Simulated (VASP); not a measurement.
Question: What does PBE GGA, VASP's PBE PAW potentials (set 64) in VASP 6.6.1 give for MgB2 (AlB2 type)?

Answer: 
```
Item                                                                                      Value
----------------------------------  -----------------------------------------------------------
space group                                                                        P6/mmm (191)
cell                                a = b = 3.0821 Å, c = 3.5031 Å, α = β = 90.00°, γ = 120.00°
volume per atom                                                                    9.61 Å³/atom
band gap (over mesh and band path)                     none (metal, semimetal or under 0.01 eV)
density                                                                              2.65 g/cm³
```
Measured: a 3.083 Å at 300 K (computed value off by -0.0 %), c 3.521 Å at 300 K (computed value off by -0.5 %), as given by I. Loa et al., Physical review. B, Condensed matter (2002), arXiv:cond-mat/0206051. The calculation is for a static lattice, while the measured a, c hold thermal and zero-point effects, which are part of the difference.

The compound is MgB2 in the AlB2 type structure. It was relaxed first. Symmetry was kept, so distortions that lower it aren't found.
